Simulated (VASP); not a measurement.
# BaNi2P2 (I4/mmm) in VASP: notebook, part 2 of 3

VASP 6.6.1. The steps go on from the part before.

## (3) Single point, PBEsol (16.06 Å³/atom)

This run uses another cell than the first one, of 16.06 Å³/atom.

The input, INCAR:

```
SYSTEM = BaNi2P2
PREC = Accurate
ENCUT = 520
EDIFF = 1E-7
ISMEAR = 0
SIGMA = 0.1
LREAL = .FALSE.
LASPH = .TRUE.
NELM = 100
ALGO = Normal
ISIF = 2
LWAVE = .FALSE.
LCHARG = .FALSE.
GGA = PS
NBANDS = 28
```

The input, KPOINTS:

```
Automatic mesh
0
G
  12 12 12
  0 0 0
```

The input, POSCAR:

```
BaNi2P2
1.0
   -1.8724277662      1.8724277662      5.7266744220
    1.8724277662     -1.8724277662      5.7266744220
    1.8724277662      1.8724277662     -5.7266744220
Ba Ni P
1 2 2
Direct
    0.0000000000      0.0000000000      0.0000000000
    0.7500000000      0.2500000000      0.5000000000
    0.2500000000      0.7500000000      0.5000000000
    0.6509698776      0.6509698776      0.0000000000
    0.3490301224      0.3490301224      0.0000000000
```

Potentials or basis: VASP PAW PBE potentials, release 64 (Ba_sv, Ni, P).

On the command line:

```sh
$ cat potpaw_PBE.64/Ba_sv/POTCAR potpaw_PBE.64/Ni/POTCAR potpaw_PBE.64/P/POTCAR > POTCAR
$ mpirun -np 1 vasp_std > vasp.out
```

OUTCAR:

```text
SYSTEM = BaNi2P2
   PREC = Accurate
   ENCUT = 520
   EDIFF = 1E-7
   ISMEAR = 0
   LREAL = .FALSE.
   LASPH = .TRUE.
   NELM = 100
   ISIF = 2
   GGA = PS

 ion  position               nearest neighbor table
   1  0.000  0.000  0.000-   4 3.16   4 3.16   4 3.16   5 3.16   4 3.16   5 3.16   5 3.16   5 3.16
                             2 3.42   3 3.42   2 3.42   3 3.42   2 3.42   2 3.42   3 3.42   3 3.42
   2  0.750  0.250  0.500-   5 2.19   4 2.19   5 2.19   4 2.19   3 2.65   3 2.65   3 2.65   3 2.65
                             1 3.42   1 3.42   1 3.42   1 3.42
   3  0.250  0.750  0.500-   5 2.19   4 2.19   5 2.19   4 2.19   2 2.65   2 2.65   2 2.65   2 2.65
                             1 3.42   1 3.42   1 3.42   1 3.42
   4  0.651  0.651  0.000-   3 2.19   2 2.19   2 2.19   3 2.19   1 3.16   1 3.16   1 3.16   1 3.16

   5  0.349  0.349  0.000-   2 2.19   3 2.19   3 2.19   2 2.19   1 3.16   1 3.16   1 3.16   1 3.16

  LATTYP: Found a body centered tetragonal cell.
 ALAT       =     3.7448555324
 C/A-ratio  =     3.0584220793

  Lattice vectors:

 A1 = (  -1.8724277662,   1.8724277662,   5.7266744220)
 A2 = (   1.8724277662,  -1.8724277662,   5.7266744220)
 A3 = (   1.8724277662,   1.8724277662,  -5.7266744220)

Analysis of symmetry for initial positions (statically):
=====================================================================
 Subroutine PRICEL returns:
 Original cell was already a primitive cell.

 Routine SETGRP: Setting up the symmetry group for a
 body centered tetragonal supercell.

 Subroutine GETGRP returns: Found 16 space group operations
 (whereof 16 operations were pure point group operations)
 out of a pool of 16 trial point group operations.

The static configuration has the point symmetry D_4h.

Analysis of symmetry for dynamics (positions and initial velocities):
=====================================================================
 Subroutine PRICEL returns:
 Original cell was already a primitive cell.

 Routine SETGRP: Setting up the symmetry group for a
 body centered tetragonal supercell.

 Subroutine GETGRP returns: Found 16 space group operations
 (whereof 16 operations were pure point group operations)
 out of a pool of 16 trial point group operations.

The dynamic configuration has the point symmetry D_4h.

 Subroutine INISYM returns: Found 16 space group operations
 (whereof 16 operations are pure point group operations),
 and found     1 'primitive' translations

----------------------------------------------------------------------------------------

                                     Primitive cell

  volume of cell :      80.3106

  direct lattice vectors                    reciprocal lattice vectors
    -1.872427766  1.872427766  5.726674422     0.000000000  0.267032998  0.087310708
     1.872427766 -1.872427766  5.726674422     0.267032998  0.000000000  0.087310708
     1.872427766  1.872427766 -5.726674422     0.267032998  0.267032998  0.000000000

  length of vectors
     6.309260766  6.309260766  6.309260766     0.280944446  0.280944446  0.377641687

  position of ions in fractional coordinates (direct lattice)
     0.000000000  0.000000000  0.000000000
     0.750000000  0.250000000  0.500000000
     0.250000000  0.750000000  0.500000000
     0.650969878  0.650969878  0.000000000
     0.349030122  0.349030122  0.000000000

  ion indices of the primitive-cell ions
   primitive index   ion index
                 1           1
[... 35 lines left out ...]
  0.166667  0.000000  0.000000      8.000000
  0.250000 -0.000000  0.000000      8.000000
  0.333333  0.000000 -0.000000      8.000000
  0.416667  0.000000  0.000000      8.000000
[... 16 lines left out ...]
  0.500000  0.166667 -0.000000     16.000000
 -0.416667  0.166667 -0.000000     16.000000
 [... further k-points ...]
   k-points           NKPTS =    163   k-points in BZ     NKDIM =    163   number of bands    NBANDS=     28
   number of dos      NEDOS =    301   number of ions     NIONS =      5
   total plane-waves  NPLWV = 110592
   dimension x,y,z NGX =    48 NGY =   48 NGZ =   48
   dimension x,y,z NGXF=    96 NGYF=   96 NGZF=   96
   ions per type =               1   2   2
   NGX,Y,Z   is equivalent  to a cutoff of  12.65, 12.65, 12.65 a.u.
   NGXF,Y,Z  is equivalent  to a cutoff of  25.30, 25.30, 25.30 a.u.
 SYSTEM =  BaNi2P2
   PREC   = accura    normal or accurate (medium, high low for compatibility)
   ISTART =      0    job   : 0-new  1-cont  2-samecut
   ICHARG =      2    charge: 1-file 2-atom 10-const
   ISPIN  =      1    spin polarized calculation?
   LNONCOLLINEAR =      F non collinear calculations
   LSORBIT =      F    spin-orbit coupling
   LASPH  =      T    aspherical Exc in radial PAW
   ENCUT  =  520.0 eV  38.22 Ry    6.18 a.u.  11.73 11.73 11.73*2*pi/ulx,y,z
   NELM   =    100;   NELMIN=  2; NELMDL= -5     # of ELM steps
   EDIFF  = 0.1E-06   stopping-criterion for ELM
   LREAL  =      F    real-space projection
   EDIFFG = 0.1E-05   stopping-criterion for IOM
   NSW    =      0    number of steps for IOM
   IBRION =     -1    ionic relax: 0-MD 1-quasi-New 2-CG
   NFREE  =      0    steps in history (QN), initial steepest desc. (CG)
   ISIF   =      2    stress and relaxation
   ISYM   =      2    0-nonsym 1-usesym 2-fastsym
   POTIM  = 0.5000    time-step for ionic-motion
   TEBEG  =    0.0;   TEEND  =   0.0 temperature during run
   PSTRESS=    0.0 pullay stress
   NELECT =      40.0000    total number of electrons
   NUPDOWN=      -1.0000    fix difference up-down
   EMIN   =  10.00;   EMAX   =-10.00  energy-range for DOS
   EFERMI =   0.00;   METHOD = LEGACY
   ISMEAR =     0;   SIGMA  =   0.10  broadening in eV -4-tet -1-fermi 0-gaus
   EFERMI_NEDOS =   21; number of points for ismear=-14 and -15
   IALGO  =     38    algorithm
   IMIX   =      4    mixing-type and parameters
     AMIX     =   0.40;   BMIX     =  1.00
     AMIX_MAG =   1.60;   BMIX_MAG =  1.00
  volume/ion in A,a.u.               =      16.06       108.39
  Fermi-wavevector in a.u.,A,eV,Ry     =   1.297689  2.452277 22.912166  1.683997
  Thomas-Fermi vector in A             =   2.429065
   LORBIT       =      0    0 simple, 1 ext, 2 COOP (PROOUT), +10 PAW based schemes
   GGA     = PS    functional components
   LHFCALC =     F    Hartree Fock is set to
   AEXX    =    0.0000 exact exchange contribution
   IVDW    =     0    specifies the selected vdW correction
   LEPSILON=     F    determine dielectric tensor
   LRPA    =     F    only Hartree local field effects (RPA)
 non-spin polarized calculation
 Gauss-broadening in eV      SIGMA  =   0.10
  energy-cutoff  :      520.00
  volume of cell :       80.31
 maximum number of plane-waves:      2182
   NGX = 23   NGY = 23   NGZ = 23

 number of electron      40.0000007 magnetization

 Free energy of the ion-electron system (eV)
  ---------------------------------------------------
  ext. energy  EPLUGINS =         0.00000000
  ---------------------------------------------------
  free energy    TOTEN  =       -29.83183596 eV

  energy without entropy =      -29.81411194  energy(sigma->0) =      -29.82297395

 E-fermi :   7.5817     XC(G=0): -11.4923

 val. band max:        7.5811816303   @ k =  -0.0833   0.4167   0.0833
 cond. band min:       7.5944232991   @ k =  -0.3333   0.3333   0.3333
 fundamental gap:      0.0132416688
 Fermi energy:         7.5816993914

 k-point     1 :       0.0000    0.0000    0.0000
  band No.  band energies     occupation
      1     -19.7656      2.00000
      2      -5.7856      2.00000
      3      -5.2951      2.00000
      4      -4.6394      2.00000
      5      -4.6394      2.00000
      6      -2.2790      2.00000
[... 733 lines left out ...]
     27      13.3171      0.00000
     28      13.8766      0.00000

 [... further k-points ...]

------------------------ aborting loop because EDIFF is reached ----------------------------------------

  FORCE on cell =-STRESS in cart. coord.  units (eV):
  Direction    XX          YY          ZZ          XY          YZ          ZX
  --------------------------------------------------------------------------------------
  -------------------------------------------------------------------------------------
  Total        5.6126455      5.6126455      5.4216105      0.0000000     -0.0000000      0.0000000
  in kB      111.9710030    111.9710030    108.1598977      0.0000000     -0.0000000      0.0000000
  external PRESSURE =     110.7006345 kB  Pullay stress =       0.0000000 kB

 VOLUME and BASIS-vectors are now :
 -----------------------------------------------------------------------------
  energy-cutoff  :      520.00
  volume of cell :       80.31
      direct lattice vectors                 reciprocal lattice vectors
    -1.872427766  1.872427766  5.726674422     0.000000000  0.267032998  0.087310708
     1.872427766 -1.872427766  5.726674422     0.267032998  0.000000000  0.087310708
     1.872427766  1.872427766 -5.726674422     0.267032998  0.267032998  0.000000000

 POSITION                                       TOTAL-FORCE (eV/Angst)
 -----------------------------------------------------------------------------------
      0.00000      0.00000      0.00000         0.000000      0.000000      0.000000
     -0.00000      1.87243      2.86334         0.000000      0.000000      0.000000
      1.87243     -0.00000      2.86334         0.000000      0.000000      0.000000
      0.00000      0.00000      7.45579        -0.000000     -0.000000      0.074629
      0.00000      0.00000      3.99756        -0.000000     -0.000000     -0.074629
 -----------------------------------------------------------------------------------
    total drift:                                0.000000     -0.000000      0.000000

  FREE ENERGIE OF THE ION-ELECTRON SYSTEM (eV)
  ---------------------------------------------------
  free  energy   TOTEN  =       -29.8318359633 eV

  energy  without entropy=      -29.8141119368  energy(sigma->0) =      -29.82297395
```

Run time: 6.5 min. Hardware: 1 thread of Intel Xeon 6975P-C (Granite Rapids), shared host; peak memory 0.58 GiB.

Results:

```
Free energy            : -29.8318 eV
Pressure               : 11.1 GPa
Largest force          : 0.075 eV/Å
Band gap on the k mesh : zero (bands 20 and 21 overlap by 1.26 eV)
```

Forces on the atoms (eV/Å):
```
Ba   0.000  0.000  0.000
Ni   0.000  0.000  0.000
Ni   0.000  0.000  0.000
P    0.000  0.000  0.075
P    0.000  0.000 -0.075
```

Stress tensor (GPa, compression positive):
```
11.20  0.00  0.00
 0.00 11.20  0.00
 0.00  0.00 10.82
```

Caveat: the cell stands under pressure; the PAW data sets were made with another functional, which shifts forces and pressure a little; spin-orbit coupling is left out, which moves the levels of the heavy elements. Spin polarisation is off, so any magnetic state and its effect on volume and gap are missing.

(Part 2 of 3 ends here.)
